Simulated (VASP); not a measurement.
**MoPbO4 (Wulfenite): cell size against the level of theory**

Aim: relax MoPbO4 (Wulfenite) at several levels and hold each cell against experiment. The levels: LDA, PBEsol, r2SCAN, r2SCAN + rVV10, BLYP + D3(BJ) and rev-vdW-DF2. The start is a cell from a database of measured crystal structures.

Method: LDA; plane waves and PAW (Mo_sv, Pb_d, O), in the first sound run; inputs show where later runs differ, in VASP 6.6.1.

**Measured values to reproduce.**

For PbMoO4, scheelite-type tetragonal (natural tabular crystal, Mezica mine, 293 K), “Formation mechanisms and environmental influences on the crystal growth of wulfenite” (2024, pmc:11035673) gives, by single-crystal XRD: lattice constant a (a, tabular specimen) 5.4347 ± 0.0005 Å [natural mineral crystal; only very rare substitutions possible]; lattice constant c (c, tabular specimen) 12.1085 ± 0.0013 Å [natural mineral crystal; only very rare substitutions possible].

## Step 1: The starting structure

Before any relaxation, the start is as follows. It takes space group I4_1/a (No. 88, tetragonal). The conventional cell has a = 5.431 Å, b = 5.431 Å, c = 12.107 Å, α = 90.00°, β = 90.00°, γ = 90.00°. Nearest to Mo lie 4 O at 1.77 Å. Pb has 8 O at 2.61 to 2.63 Å nearest. Nearest to O lie 1 Mo at 1.77 Å and 2 Pb at 2.61 to 2.63 Å. Farther neighbours and most contacts between anions are not listed.

## Step 2: Relaxation with LDA

The start need not lie at this functional's minimum. ISIF = 3 frees volume, shape and positions, and EDIFFG sets the threshold on forces and stress at which the search stops. LDA, the lowest rung, knows the local density alone.

File INCAR:

```
SYSTEM = MoPbO4
PREC = Accurate
ENCUT = 560
EDIFF = 1E-06
NELM = 100
ISMEAR = -1
SIGMA = 0.05
LREAL = .FALSE.
ALGO = Normal
GGA = CA
NBANDS = 64
LASPH = .TRUE.
LORBIT = 11
LWAVE = .FALSE.
LCHARG = .FALSE.
KPAR = 8
IBRION = 2
NSW = 60
ISIF = 3
EDIFFG = -0.01
```

File POSCAR:

```
MoPbO4
1.0
   -5.4312000000      0.0000000000      0.0000000000
    0.0000000000      5.4312000000      0.0000000000
    2.7156000000     -2.7156000000     -6.0532500000
Mo Pb O
2 2 8
Direct
    0.2500000000      0.7500000000      0.5000000000
    0.5000000000      0.5000000000      0.0000000000
    0.7500000000      0.2500000000      0.5000000000
    0.0000000000      0.0000000000      0.0000000000
    0.0959000000      0.6945000000      0.6622000000
    0.4445000000      0.8163000000      0.1622000000
    0.5663000000      0.9677000000      0.6622000000
    0.7177000000      0.3459000000      0.1622000000
    0.6541000000      0.5555000000      0.8378000000
    0.3055000000      0.4337000000      0.3378000000
    0.1837000000      0.2823000000      0.8378000000
    0.0323000000      0.9041000000      0.3378000000
```

File KPOINTS:

```
Automatic mesh
0
Gamma
4 4 4
0 0 0
```

The projector-augmented-wave data sets are Mo_sv, Pb_d and O (PBE family, release 64).

Launch:

```
> mpirun -np 8 vasp_std
```

Log:

```text
[banner, memory and clock lines left out]
running    8 mpi-ranks, on    1 nodes
 distrk:  each k-point on    1 cores,    8 groups
 distr:  one band on    1 cores,    1 groups

 POSCAR found type information on POSCAR MoPbO
 POSCAR found :  3 types and      12 ions
|                                                                             |
|           W    W    AA    RRRRR   N    N  II  N    N   GGGG   !!!           |
|           W    W   A  A   R    R  NN   N  II  NN   N  G    G  !!!           |
|           W    W  A    A  R    R  N N  N  II  N N  N  G       !!!           |
|           W WW W  AAAAAA  RRRRR   N  N N  II  N  N N  G  GGG   !            |
|           WW  WW  A    A  R   R   N   NN  II  N   NN  G    G                |
|           W    W  A    A  R    R  N    N  II  N    N   GGGG   !!!           |
|                                                                             |
|     For optimal performance we recommend to set                             |
|       NCORE = 2 up to number-of-cores-per-socket                            |
|     NCORE specifies how many cores store one orbital (NPAR=cpu/NCORE).      |
|     This setting can greatly improve the performance of VASP for DFT.       |
|     The default, NCORE=1 might be grossly inefficient on modern             |
|     multi-core architectures or massively parallel machines. Do your        |
|     Unfortunately you need to use the default for GW and RPA                |
|     calculations (for HF NCORE is supported but not extensively tested      |
|     yet).                                                                   |
|                                                                             |

|                                                                             |
|               ----> ADVICE to this user running VASP <----                  |
|                                                                             |
|     You enforced a specific xc type in the INCAR file but a different       |
|     [... a line on the potential file left out ...]
|     I HOPE YOU KNOW WHAT YOU ARE DOING!                                     |
|                                                                             |

 LDA part: xc-table for (Slater(with rela. corr.)+CA(PZ))
 , standard interpolation
 POSCAR, INCAR and KPOINTS ok, starting setup
 FFT: planning ... GRIDC
 FFT: planning ... GRID_SOFT
 FFT: planning ... GRID
 WAVECAR not read
 entering main loop
       N       E                     dE             d eps       ncg     rms          rms(c)
DAV:   1     0.151433166396E+04    0.15143E+04   -0.55627E+04  1800   0.189E+03
DAV:   2     0.117263614818E+03   -0.13971E+04   -0.13311E+04  1992   0.549E+02
DAV:   3    -0.107491614246E+03   -0.22476E+03   -0.21782E+03  2304   0.228E+02
DAV:   4    -0.120145536466E+03   -0.12654E+02   -0.12581E+02  2432   0.585E+01
DAV:   5    -0.120541397466E+03   -0.39586E+00   -0.39522E+00  2472   0.961E+00    0.889E+01
DAV:   6    -0.103706494192E+03    0.16835E+02   -0.13027E+02  2448   0.537E+01    0.162E+01
DAV:   7    -0.101477036718E+03    0.22295E+01   -0.37139E+01  2120   0.316E+01    0.255E+01
DAV:   8    -0.100455928153E+03    0.10211E+01   -0.37031E+00  2168   0.111E+01    0.542E+00
DAV:   9    -0.100411807766E+03    0.44120E-01   -0.50576E-01  2520   0.323E+00    0.134E+00
DAV:  10    -0.100412405123E+03   -0.59736E-03   -0.64943E-02  2256   0.189E+00    0.886E-01
DAV:  11    -0.100409354763E+03    0.30504E-02   -0.77025E-03  2304   0.564E-01    0.530E-02
DAV:  12    -0.100409411523E+03   -0.56760E-04   -0.98847E-04  2688   0.223E-01    0.504E-02
DAV:  13    -0.100409409086E+03    0.24372E-05   -0.54860E-05  2456   0.464E-02    0.240E-02
DAV:  14    -0.100409408365E+03    0.72126E-06   -0.29504E-05  2528   0.392E-02    0.599E-03
DAV:  15    -0.100409407623E+03    0.74115E-06   -0.35158E-06  1816   0.160E-02
   1 F= -.10040941E+03 E0= -.10040941E+03  d E =-.100409E+03
 curvature:   0.00 expect dE= 0.000E+00 dE for cont linesearch  0.000E+00
 trial: gam= 0.00000 g(F)=  0.117E-01 g(S)=  0.148E+00 ort = 0.000E+00 (trialstep = 0.100E+01)
 search vector abs. value=  0.160E+00
 bond charge predicted
       N       E                     dE             d eps       ncg     rms          rms(c)
DAV:   1    -0.102209092528E+03   -0.17997E+01   -0.51691E+01  2232   0.543E+01    0.157E+01
DAV:   2    -0.100631908522E+03    0.15772E+01   -0.39999E+00  1968   0.141E+01    0.309E+00
DAV:   3    -0.100483818346E+03    0.14809E+00   -0.96124E-01  2544   0.561E+00    0.104E+00
DAV:   4    -0.100465367882E+03    0.18450E-01   -0.80118E-02  2608   0.214E+00    0.161E+00
DAV:   5    -0.100465173210E+03    0.19467E-03   -0.39843E-02  2752   0.178E+00    0.437E-01
DAV:   6    -0.100462452004E+03    0.27212E-02   -0.17482E-02  2384   0.733E-01    0.339E-01
DAV:   7    -0.100462532461E+03   -0.80457E-04   -0.14472E-03  2296   0.197E-01    0.251E-02
DAV:   8    -0.100462531694E+03    0.76699E-06   -0.67480E-05  2592   0.676E-02    0.177E-02
DAV:   9    -0.100462525092E+03    0.66016E-05   -0.35079E-05  2616   0.367E-02    0.302E-03
DAV:  10    -0.100462525293E+03   -0.20092E-06   -0.34389E-06  1696   0.120E-02
   2 F= -.10046253E+03 E0= -.10046253E+03  d E =-.531177E-01
[... from here on, the cycles between the ionic steps are left out ...]
   3 F= -.10046995E+03 E0= -.10046995E+03  d E =-.605386E-01
   4 F= -.10051452E+03 E0= -.10051452E+03  d E =-.445695E-01
   5 F= -.10051624E+03 E0= -.10051624E+03  d E =-.462961E-01
   6 F= -.10051625E+03 E0= -.10051625E+03  d E =-.462990E-01
   7 F= -.10051794E+03 E0= -.10051794E+03  d E =-.169756E-02
   8 F= -.10051912E+03 E0= -.10051912E+03  d E =-.287688E-02
   9 F= -.10052003E+03 E0= -.10052003E+03  d E =-.905927E-03
  10 F= -.10052234E+03 E0= -.10052234E+03  d E =-.322141E-02
  11 F= -.10052517E+03 E0= -.10052517E+03  d E =-.604714E-02
  12 F= -.10052365E+03 E0= -.10052365E+03  d E =-.452797E-02
  13 F= -.10052572E+03 E0= -.10052572E+03  d E =-.659786E-02
  14 F= -.10052745E+03 E0= -.10052745E+03  d E =-.173089E-02
  15 F= -.10053144E+03 E0= -.10053144E+03  d E =-.572100E-02
  16 F= -.10053384E+03 E0= -.10053384E+03  d E =-.811708E-02
  17 F= -.10053609E+03 E0= -.10053609E+03  d E =-.224930E-02
  18 F= -.10053777E+03 E0= -.10053777E+03  d E =-.393292E-02
  19 F= -.10053792E+03 E0= -.10053792E+03  d E =-.408765E-02
  20 F= -.10053884E+03 E0= -.10053884E+03  d E =-.917140E-03
  21 F= -.10054032E+03 E0= -.10054032E+03  d E =-.239981E-02
  22 F= -.10054039E+03 E0= -.10054039E+03  d E =-.246661E-02
  23 F= -.10054073E+03 E0= -.10054073E+03  d E =-.334413E-03
  24 F= -.10054076E+03 E0= -.10054076E+03  d E =-.371960E-03
  25 F= -.10054076E+03 E0= -.10054076E+03  d E =-.371904E-03
  26 F= -.10054079E+03 E0= -.10054079E+03  d E =-.302762E-04
 ZBRENT: can't locate minimum, use default step
 trial-energy change:   -0.000030  1 .order   -0.000031   -0.000031   -0.000030
 step:   1.6764(harm=  9.6889)  dis= 0.00082  next Energy=  -100.541124 (dE=-0.361E-03)
 bond charge predicted
       N       E                     dE             d eps       ncg     rms          rms(c)
DAV:   1    -0.100540838268E+03   -0.44511E-04   -0.32860E-02  1888   0.782E-01    0.392E-02
DAV:   2    -0.100540884725E+03   -0.46457E-04   -0.68721E-04  2384   0.137E-01    0.214E-02
DAV:   3    -0.100540875906E+03    0.88185E-05   -0.18606E-05  2528   0.252E-02    0.104E-02
DAV:   4    -0.100540873395E+03    0.25117E-05   -0.58982E-06  2056   0.163E-02    0.330E-03
DAV:   5    -0.100540873480E+03   -0.85289E-07   -0.13293E-06  1208   0.727E-03
  27 F= -.10054087E+03 E0= -.10054087E+03  d E =-.110284E-03
 curvature:  -1.30 expect dE=-0.637E-04 dE for cont linesearch -0.510E-04
 trial: gam=-0.06448 g(F)=  0.363E-04 g(S)=  0.126E-04 ort = 0.557E-04 (trialstep = 0.671E+00)
 search vector abs. value=  0.421E-04
 reached required accuracy - stopping structural energy minimisation
```

It took 8.8 min on 8 MPI ranks of AMD EPYC 7R43, shared host; peak memory 2.9 GiB.

The logs omit lines about the potential files and the build; timing stands in the text.

OUTCAR, selected parts (step 2):

```text
ion  position               nearest neighbor table
   1  0.250  0.750  0.500-   5 1.77  12 1.77  10 1.77   7 1.77
   2  0.500  0.500  0.000-   8 1.77   9 1.77   6 1.77  11 1.77
   3  0.750  0.250  0.500-   6 2.61   8 2.61   9 2.61  11 2.61   7 2.63  10 2.63   5 2.63  12 2.63
                             4 4.07   4 4.07   4 4.07   4 4.07
   4  0.000  0.000  0.000-   5 2.61   7 2.61  10 2.61  12 2.61   9 2.63   6 2.63  11 2.63   8 2.63
                             3 4.07   3 4.07   3 4.07   3 4.07
   5  0.096  0.694  0.662-   1 1.77   4 2.61   3 2.63
   6  0.444  0.816  0.162-   2 1.77   3 2.61   4 2.63
   7  0.566  0.968  0.662-   1 1.77   4 2.61   3 2.63
   8  0.718  0.346  0.162-   2 1.77   3 2.61   4 2.63
   9  0.654  0.556  0.838-   2 1.77   3 2.61   4 2.63
  10  0.306  0.434  0.338-   1 1.77   4 2.61   3 2.63
  11  0.184  0.282  0.838-   2 1.77   3 2.61   4 2.63
  12  0.032  0.904  0.338-   1 1.77   4 2.61   3 2.63

  LATTYP: Found a body centered tetragonal cell.
 ALAT       =     5.4312000000
 C/A-ratio  =     2.2290653999

 Subroutine GETGRP returns: Found  8 space group operations
 (whereof  4 operations were pure point group operations)

The static configuration has the point symmetry S_4 .
 The point group associated with its full space group is C_4h.

 Found     14 irreducible k-points:

   k-points           NKPTS =     14   k-points in BZ     NKDIM =     14   number of bands    NBANDS=     64

   dimension x,y,z NGX =    42 NGY =   42 NGZ =   56
   dimension x,y,z NGXF=    84 NGYF=   84 NGZF=  112

   ENCUT  =  560.0 eV  41.16 Ry    6.42 a.u.  10.48 10.48 13.83*2*pi/ulx,y,z

   NELECT =     104.0000    total number of electrons

 k-points in reciprocal lattice and weights: Automatic mesh
   0.00000000  0.00000000  0.00000000       0.016
   0.25000000  0.00000000  0.00000000       0.125
   0.50000000  0.00000000  0.00000000       0.062
   0.25000000  0.25000000  0.00000000       0.125
   0.50000000  0.25000000  0.00000000       0.125
   0.25000000  0.50000000  0.25000000       0.125
  -0.25000000  0.25000000  0.00000000       0.062
   0.50000000  0.50000000  0.00000000       0.031
   0.00000000  0.00000000  0.25000000       0.031
[...]
0.50000000  0.50000000  0.25000000       0.031
   0.00000000  0.00000000  0.50000000       0.016

 average (electrostatic) potential at core
       1 -77.7773       2 -77.7773       3 -91.1978       4 -91.1978       5 -70.0717
       6 -70.0717       7 -70.0717       8 -70.0717       9 -70.0717      10 -70.0717
      11 -70.0717      12 -70.0717

 E-fermi :   5.2345

 k-point     1 :       0.0000    0.0000    0.0000
  band No.  band energies     occupation
    ...
     48       2.6732      2.00000
     49       3.0599      2.00000
     50       3.0696      2.00000
     51       3.0696      2.00000
     52       3.3101      2.00000
     53       6.7538      0.00000
     54       7.1272      0.00000
     55       7.5060      0.00000
     56       7.8363      0.00000
     57       8.8375      0.00000
    ...

 k-point     2 :       0.2500    0.0000    0.0000
  band No.  band energies     occupation
    ...
     48       2.7444      2.00000
     49       2.8579      2.00000
     50       2.9432      2.00000
     51       3.0216      2.00000
     52       3.4610      2.00000
     53       6.7768      0.00000
     54       7.1451      0.00000
     55       7.3117      0.00000
     56       7.4291      0.00000
     57       8.4627      0.00000
    ...

 k-point     3 :       0.5000    0.0000    0.0000
  band No.  band energies     occupation
    ...
     48       2.5041      2.00000
     49       2.7313      2.00000
     50       2.7771      2.00000
     51       3.2194      2.00000
     52       3.9102      2.00000
     53       6.4503      0.00000
     54       7.0651      0.00000
     55       7.3363      0.00000
     56       7.3948      0.00000
     57       8.2243      0.00000
    ...

  Total       -0.0190664     -0.0190664      0.0491156      0.0000001      0.0000000      0.0000000
  in kB       -0.1808822     -0.1808822      0.4659586      0.0000005      0.0000000      0.0000000
  external PRESSURE =       0.0347314 kB  Pullay stress =       0.0000000 kB

  energy-cutoff  :      560.00
  volume of cell :      168.88
      direct lattice vectors                 reciprocal lattice vectors
    -5.380873359 -0.000000007 -0.000000000    -0.185843437 -0.000000000 -0.085722125
    -0.000000007  5.380873359 -0.000000000    -0.000000000  0.185843437 -0.085722125
     2.690436683 -2.690436676 -5.832799885     0.000000000 -0.000000000 -0.171444250

 POSITION                                       TOTAL-FORCE (eV/Angst)
 -----------------------------------------------------------------------------------
     -0.00000      2.69044     -2.91640        -0.000000      0.000000      0.000000
     -0.00000      0.00000     -5.83280        -0.000000      0.000000      0.000000
     -2.69044     -0.00000     -2.91640        -0.000000      0.000000      0.000000
      2.69044      2.69044     -5.83280        -0.000000      0.000000      0.000000
      1.24431      1.89013     -3.89822         0.004028      0.006183      0.006295
     -1.89013      3.93474     -0.98182        -0.006183      0.004028      0.006295
     -1.24431      3.49075     -3.89822        -0.004028     -0.006183      0.006295
     -3.49075      1.44613     -0.98182         0.006183     -0.004028      0.006295
     -1.24431      0.80031     -4.85098        -0.004028     -0.006183     -0.006295
     -0.80031      1.44613     -1.93458         0.006183     -0.004028     -0.006295
      1.24431     -0.80031     -4.85098         0.004028      0.006183     -0.006295
      0.80031      3.93474     -1.93458        -0.006183      0.004028     -0.006295
 -----------------------------------------------------------------------------------
    total drift:                               -0.000000     -0.000000     -0.000000

  FREE ENERGIE OF THE ION-ELECTRON SYSTEM (eV)
  ---------------------------------------------------
  free  energy   TOTEN  =      -100.5408734799 eV

  energy  without entropy=     -100.5408734798  energy(sigma->0) =     -100.54087348

 reached required accuracy - stopping structural energy minimisation

 total charge
# of ion       s       p       d       tot
------------------------------------------
    1        2.461   6.361   4.068  12.890
    2        2.461   6.361   4.068  12.890
    3        1.517   0.363   9.873  11.753
    4        1.517   0.363   9.873  11.753
    5        1.572   3.413   0.000   4.986
    6        1.572   3.413   0.000   4.986
    7        1.572   3.413   0.000   4.986
    8        1.572   3.413   0.000   4.986
    9        1.572   3.413   0.000   4.986
   10        1.572   3.413   0.000   4.986
   11        1.572   3.413   0.000   4.986
   12        1.572   3.413   0.000   4.986
--------------------------------------------------
tot         20.535  40.754  27.882  89.171

[... 3 further parts left out ...]
```

CONTCAR:

```
MoPbO4
   1.00000000000000
    -5.3808733594209563   -0.0000000066025590   -0.0000000000000000
    -0.0000000066025590    5.3808733594209563   -0.0000000000000000
     2.6904366830117574   -2.6904366764091985   -5.8327998853203908
  Mo              Pb              O
     2     2     8
Direct
     0.2500000000000000    0.7500000000000000    0.5000000000000000
     0.5000000000000000    0.5000000000000000    1.0000000000000000
     0.7500000000000000    0.2500000000000000    0.5000000000000000
     0.0000000000000000    1.0000000000000000    1.0000000000000000
     0.1029175502675706    0.6854313099010465    0.6683270247138274
     0.4354313099010468    0.8154094744462566    0.1683270247138272
     0.5654094744462566    0.9828957148127805    0.6683270247138274
     0.7328957148127805    0.3529175502675705    0.1683270247138272
     0.6470824497324296    0.5645686900989535    0.8316729752861726
     0.3145686900989532    0.4345905255537433    0.3316729752861729
     0.1845905255537434    0.2671042851872194    0.8316729752861726
     0.0171042851872195    0.8970824497324296    0.3316729752861729
```

The gap is read on the k-mesh alone, so it is an upper bound where the band edges lie off the mesh. The PAW data sets were made with PBE, though LDA sets exist; this is a small mismatch. The run keeps the 8 symmetry operations of its start, so it cannot find a distortion of lower symmetry.

[end of part 1 of 4]

[Lines on the potential files, build, host, timing and source positions are cut from VASP's logs without a mark.]

[Logs are printed without paths, hosts, clocks, repeated set-up lines and the standing remarks that a program may print on its own settings, such as how far it seeks lower states.]

[Hosts, paths, dates, database ids (printed as entryN), source tags and the programs' standing remarks are cut or masked in the printed files.]

[A measured line is paired with the nearest computed mode of its activity, which favours agreement.]

[In band tables of VASP the shares of atoms and orbitals are scaled to a sum of 1 inside the atoms' spheres.]
